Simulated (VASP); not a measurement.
## BiO under changes of volume

One of the cells (21.738 Å³/atom); the others are scaled copies at fixed shape and fractional positions:

```
Bi O
1.0
     2.00336    1.15664    3.12709
    -2.00336    1.15664    3.12709
     0.00000   -2.31328    3.12709
Bi O
1 1
Direct
  0.00733 0.00733 0.00733
  0.26767 0.26767 0.26767
```

The cell comes from a database or a generator and needn't be the stable form of this composition.

| Property | Result |
| --- | --- |
| Program | VASP 6.6.1 |
| Functional | PBE |
| Potentials or basis | VASP PAW PBE potentials, release 64 (Bi_d, O) |
| Cutoff | 520 eV |
| k mesh | 8 × 8 × 8 |
| Occupations | fermi-dirac, width 0.05 eV |
| Spin | no spin polarisation |

```tsv
volume (Å³/atom)	energy over the lowest point (meV/atom)	pressure (GPa)	largest force (eV/Å)
20.868	10.09	3.5	0.004
21.303	2.64	1.7	0.006
21.738	0.00	0.0	0.015
22.173	1.65	-1.5	0.024
22.607	?	?	?
```

**Question.** What does the run at 22.607 Å³/atom give?

**Answer.** Energy over the lowest point 7.14 meV/atom; pressure -2.8 GPa; largest force 0.031 eV/Å.

Worked out: A Birch-Murnaghan fit of order 2 (a polynomial in V^(-2/3)) to the other rows has its minimum at 21.78 Å³/atom with B0 = V·E''(V) = 79 GPa at fixed shape and positions, which overstates the stiffness. It gives 7.21 meV/atom at 22.607 Å³/atom, against the run's 7.14, and -dE/dV = -2.7 GPa, against -2.8.

Energies are extrapolated to zero smearing.

Caveats: an odd number of electrons without spin polarisation forces a metal; a magnetic or distorted state may lie lower.

Timing: 5 timed runs behind this (PBE equation of state; inputs of 2 atoms) needed 35 to 45 s of wall time each (median 39 s), on one MPI rank of Intel Xeon Platinum 8375C (Ice Lake). Launch command: `mpirun -np 1 vasp_std > vasp.out`. The hosts were shared with other jobs.
